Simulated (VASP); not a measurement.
# BiAu2 (Fd-3m) in VASP: a series of runs, part 2 of 2

VASP 6.6.1. Earlier steps stand in the parts before.

## (3) Single point, r2SCAN (20.89 Å³/atom)

POSCAR reads:

```
BiAu2
1.0
    0.0000000000      3.9722453860      3.9722453860
    3.9722453860      0.0000000000      3.9722453860
    3.9722453860      3.9722453860      0.0000000000
Bi Au
2 4
Direct
    0.0000000000      0.0000000000      0.0000000000
    0.2500000000      0.2500000000      0.2500000000
    0.6250000000      0.6250000000      0.6250000000
    0.1250000000      0.6250000000      0.6250000000
    0.6250000000      0.6250000000      0.1250000000
    0.6250000000      0.1250000000      0.6250000000
```

INCAR.step1 reads:

```
ALGO     = Normal         # electronic algorithm
EDIFF    = 1E-4           # SCF threshold, eV
ENCUT    = 520            # plane-wave cutoff, eV
GGA      = PE             # functional
ISMEAR   = 0              # smearing method
LASPH    = T              # aspherical terms in the spheres
LCHARG   = F              # write CHGCAR
LREAL    = F              # projectors in reciprocal space
LWAVE    = T              # write WAVECAR
NBANDS   = 46             # bands
NELM     = 80             # most SCF steps
PREC     = Accurate       # precision mode
SIGMA    = 0.1            # smearing width, eV
```

INCAR.step2 reads:

```
ALGO     = Normal         # electronic algorithm
EDIFF    = 1E-6           # SCF threshold, eV
ENCUT    = 520            # plane-wave cutoff, eV
ISIF     = 2              # what is computed and relaxed
ISMEAR   = 0              # smearing method
ISTART   = 1            
LASPH    = T              # aspherical terms in the spheres
LCHARG   = F              # write CHGCAR
LMIXTAU  = T            
LREAL    = F              # projectors in reciprocal space
LWAVE    = F              # write WAVECAR
METAGGA  = R2SCAN         # meta-GGA
NBANDS   = 46             # bands
NELM     = 80             # most SCF steps
PREC     = Accurate       # precision mode
SIGMA    = 0.1            # smearing width, eV
```

KPOINTS reads:

```
k-points
0
Gamma
  8 8 8
```

Potentials or basis: VASP PAW PBE potentials, release 64 (Bi_d, Au).

Command:

```sh
$ cat potpaw_PBE.64/Bi_d/POTCAR potpaw_PBE.64/Au/POTCAR > POTCAR
$ cp INCAR.step1 INCAR
$ mpirun -np 1 vasp_std > vasp.out
$ cp INCAR.step2 INCAR
$ mpirun -np 1 vasp_std > vasp.out
```

OUTCAR:

```text
EDIFF = 1E-6
   ENCUT = 520
   ISIF = 2
   ISMEAR = 0
   ISTART = 1
   LASPH = T
   LREAL = F
   METAGGA = R2SCAN
   NELM = 80
   PREC = Accurate

 ion  position               nearest neighbor table
   1  0.000  0.000  0.000-   3 3.29   3 3.29   3 3.29   4 3.29   5 3.29   6 3.29   6 3.29   4 3.29
                             6 3.29   5 3.29   4 3.29   5 3.29   2 3.44   2 3.44   2 3.44   2 3.44
   2  0.250  0.250  0.250-   4 3.29   5 3.29   6 3.29   3 3.29   3 3.29   3 3.29   4 3.29   4 3.29
                             5 3.29   6 3.29   5 3.29   6 3.29   1 3.44   1 3.44   1 3.44   1 3.44
   3  0.625  0.625  0.625-   4 2.81   5 2.81   6 2.81   5 2.81   6 2.81   4 2.81   1 3.29   2 3.29
                             1 3.29   2 3.29   1 3.29   2 3.29
[... 1393 lines left out ...]
  in kB       38.0172177     38.0172177     38.0172177      0.0000000     -0.0000000      0.0000000
  external PRESSURE =      38.0172177 kB  Pullay stress =       0.0000000 kB

 VOLUME and BASIS-vectors are now :
 -----------------------------------------------------------------------------
  energy-cutoff  :      520.00
  volume of cell :      125.35
      direct lattice vectors                 reciprocal lattice vectors
     0.000000000  3.972245386  3.972245386    -0.125873392  0.125873392  0.125873392
     3.972245386  0.000000000  3.972245386     0.125873392 -0.125873392  0.125873392
     3.972245386  3.972245386  0.000000000     0.125873392  0.125873392 -0.125873392

 POSITION                                       TOTAL-FORCE (eV/Angst)
 -----------------------------------------------------------------------------------
      0.00000      0.00000      0.00000        -0.000000     -0.000000     -0.000000
      1.98612      1.98612      1.98612         0.000000      0.000000      0.000000
      4.96531      4.96531      4.96531        -0.000000      0.000000      0.000000
      4.96531      2.97918      2.97918        -0.000000      0.000000      0.000000
      2.97918      2.97918      4.96531        -0.000000      0.000000      0.000000
      2.97918      4.96531      2.97918        -0.000000      0.000000      0.000000
 -----------------------------------------------------------------------------------
    total drift:                                0.000000      0.000000      0.000000

  FREE ENERGIE OF THE ION-ELECTRON SYSTEM (eV)
  ---------------------------------------------------
  free  energy   TOTEN  =      -319.2455066121 eV

  energy  without entropy=     -319.2353448463  energy(sigma->0) =     -319.24042573
```

OUTCAR.step1:

```text
EDIFF = 1E-4
   ENCUT = 520
   GGA = PE
   ISMEAR = 0
[... 1421 lines left out ...]
      4.96531      4.96531      4.96531        -0.000000     -0.000000     -0.000000
      4.96531      2.97918      2.97918        -0.000000     -0.000000     -0.000000
      2.97918      2.97918      4.96531        -0.000000     -0.000000      0.000000
      2.97918      4.96531      2.97918        -0.000000     -0.000000      0.000000
 -----------------------------------------------------------------------------------
    total drift:                                0.000000      0.000000      0.000000

  FREE ENERGIE OF THE ION-ELECTRON SYSTEM (eV)
  ---------------------------------------------------
  free  energy   TOTEN  =       -20.8797688744 eV

  energy  without entropy=      -20.8691625340  energy(sigma->0) =      -20.87446570
```

OSZICAR.step1:

```text
N       E                     dE             d eps       ncg     rms          rms(c)
DAV:   1     0.811332558804E+03    0.81133E+03   -0.36306E+04  2680   0.187E+03
DAV:   2     0.673185549757E+02   -0.74401E+03   -0.71796E+03  2734   0.517E+02
DAV:   3    -0.181017133005E+02   -0.85420E+02   -0.81092E+02  2918   0.168E+02
DAV:   4    -0.219288992841E+02   -0.38272E+01   -0.37819E+01  2998   0.359E+01
DAV:   5    -0.220869345304E+02   -0.15804E+00   -0.15800E+00  3696   0.772E+00    0.150E+01
DAV:   6    -0.209755969774E+02    0.11113E+01   -0.37548E+00  2878   0.108E+01    0.106E+01
DAV:   7    -0.208977579917E+02    0.77839E-01   -0.19026E-01  2928   0.245E+00    0.541E+00
DAV:   8    -0.208814396089E+02    0.16318E-01   -0.60074E-02  3090   0.130E+00    0.429E-01
DAV:   9    -0.208798043981E+02    0.16352E-02   -0.95159E-03  3222   0.727E-01    0.782E-02
DAV:  10    -0.208797688744E+02    0.35524E-04   -0.78783E-04  2640   0.167E-01
   1 F= -.20879769E+02 E0= -.20874466E+02  d E =-.106063E-01
```

Run time: 4.9 min. Hardware: 1 thread of Intel Xeon 6975P-C (Granite Rapids), shared host; peak memory 0.36 GiB.

Results:

- Free energy: -319.2455 eV
- Pressure: 3.8 GPa
- Band gap on the k mesh: zero (bands 37 and 38 overlap by 2.21 eV)

Caveat: the cell stands under pressure; the PAW data sets were made with another functional, which shifts forces and pressure a little; spin-orbit coupling is left out, which moves the levels of the heavy elements.

## (4) Single point, r2SCAN

This run uses another cell than the first one, of 21.54 Å³/atom.

Changes to POSCAR since step 3:

```diff
@@ -2,5 +2,5 @@
 1.0
-    0.0000000000      3.9722453860      3.9722453860
-    3.9722453860      0.0000000000      3.9722453860
-    3.9722453860      3.9722453860      0.0000000000
+    0.0000000000      4.0127813019      4.0127813019
+    4.0127813019      0.0000000000      4.0127813019
+    4.0127813019      4.0127813019      0.0000000000
 Bi Au
```

INCAR.step1 reads:

```
SYSTEM = BiAu2
ALGO     = Normal         ! electronic algorithm
EDIFF    = 1E-4           ! SCF threshold, eV
ENCUT    = 520            ! plane-wave cutoff, eV
GGA      = PE             ! functional
ISMEAR   = 0              ! smearing method
LASPH    = .TRUE.         ! aspherical terms in the spheres
LCHARG   = .FALSE.        ! write CHGCAR
LREAL    = .FALSE.        ! projectors in reciprocal space
LWAVE    = .TRUE.         ! write WAVECAR
NBANDS   = 46             ! bands
NELM     = 100            ! most SCF steps
PREC     = Accurate       ! precision mode
SIGMA    = 0.1            ! smearing width, eV
```

INCAR.step2 reads:

```
SYSTEM = BiAu2
ALGO     = Normal         ! electronic algorithm
EDIFF    = 1E-6           ! SCF threshold, eV
ENCUT    = 520            ! plane-wave cutoff, eV
ISIF     = 2              ! what is computed and relaxed
ISMEAR   = 0              ! smearing method
ISTART   = 1            
LASPH    = .TRUE.         ! aspherical terms in the spheres
LCHARG   = .FALSE.        ! write CHGCAR
LMIXTAU  = .TRUE.       
LREAL    = .FALSE.        ! projectors in reciprocal space
LWAVE    = .FALSE.        ! write WAVECAR
METAGGA  = R2SCAN         ! meta-GGA
NBANDS   = 46             ! bands
NELM     = 100            ! most SCF steps
PREC     = Accurate       ! precision mode
SIGMA    = 0.1            ! smearing width, eV
```

KPOINTS reads:

```
k-points
0
G
  8 8 8
  0 0 0
```

Command:

```sh
$ cat potpaw_PBE.64/Bi_d/POTCAR potpaw_PBE.64/Au/POTCAR > POTCAR
$ cp INCAR.step1 INCAR
$ mpirun -np 1 vasp_std > vasp.out
$ cp INCAR.step2 INCAR
$ mpirun -np 1 vasp_std > vasp.out
```

It took 5 min on 1 thread of Intel Xeon 6975P-C (Granite Rapids), shared host; peak memory 0.36 GiB.

It converged, with:

* Free energy: -319.2936 eV
* Pressure: 0.1 GPa
* Band gap on the k mesh: zero (bands 37 and 38 overlap by 2.12 eV)

Levels at points of the mesh, in eV from the Fermi level:
```csv
k point,band 35,band 36,band 37,band 38,band 39,band 40
"(0.00, 0.00, 0.00)",-1.81,-1.81,-0.08,-0.08,-0.08,0.32
"(0.50, 0.00, 0.00)",-2.00,-1.81,0.41,0.62,0.62,2.17
"(0.50, 0.50, 0.00)",-1.59,-1.59,1.32,1.32,2.99,2.99
```

Caveat: the PAW data sets were made with another functional, which shifts forces and pressure a little; spin-orbit coupling is left out, which moves the levels of the heavy elements.

## (5) Overview

| cell | gap on the mesh (eV) | pressure (GPa) |
| --- | --- | --- |
| a = 5.616 Å, angles 60.0°, 6 atoms | none | 3.9 |
| a = 5.618 Å, angles 60.0°, 6 atoms | none | 3.8 |
| a = 5.675 Å, angles 60.0°, 6 atoms | none | 0.1 |

Alike in all rows: task single point; level r2SCAN; potentials or basis VASP PAW PBE potentials, release 64 (Bi_d, Au); no spin polarisation; k mesh 8 × 8 × 8; cutoff (eV) 520; smearing gaussian 0.1 eV.

Caveats: the PAW data sets were made with another functional, which shifts forces and pressure a little; spin-orbit coupling is left out, which moves the levels of the heavy elements; the cell stands under pressure (at least some runs).

Total energies depend on the potentials used, so only differences within one code and one set of settings carry meaning.
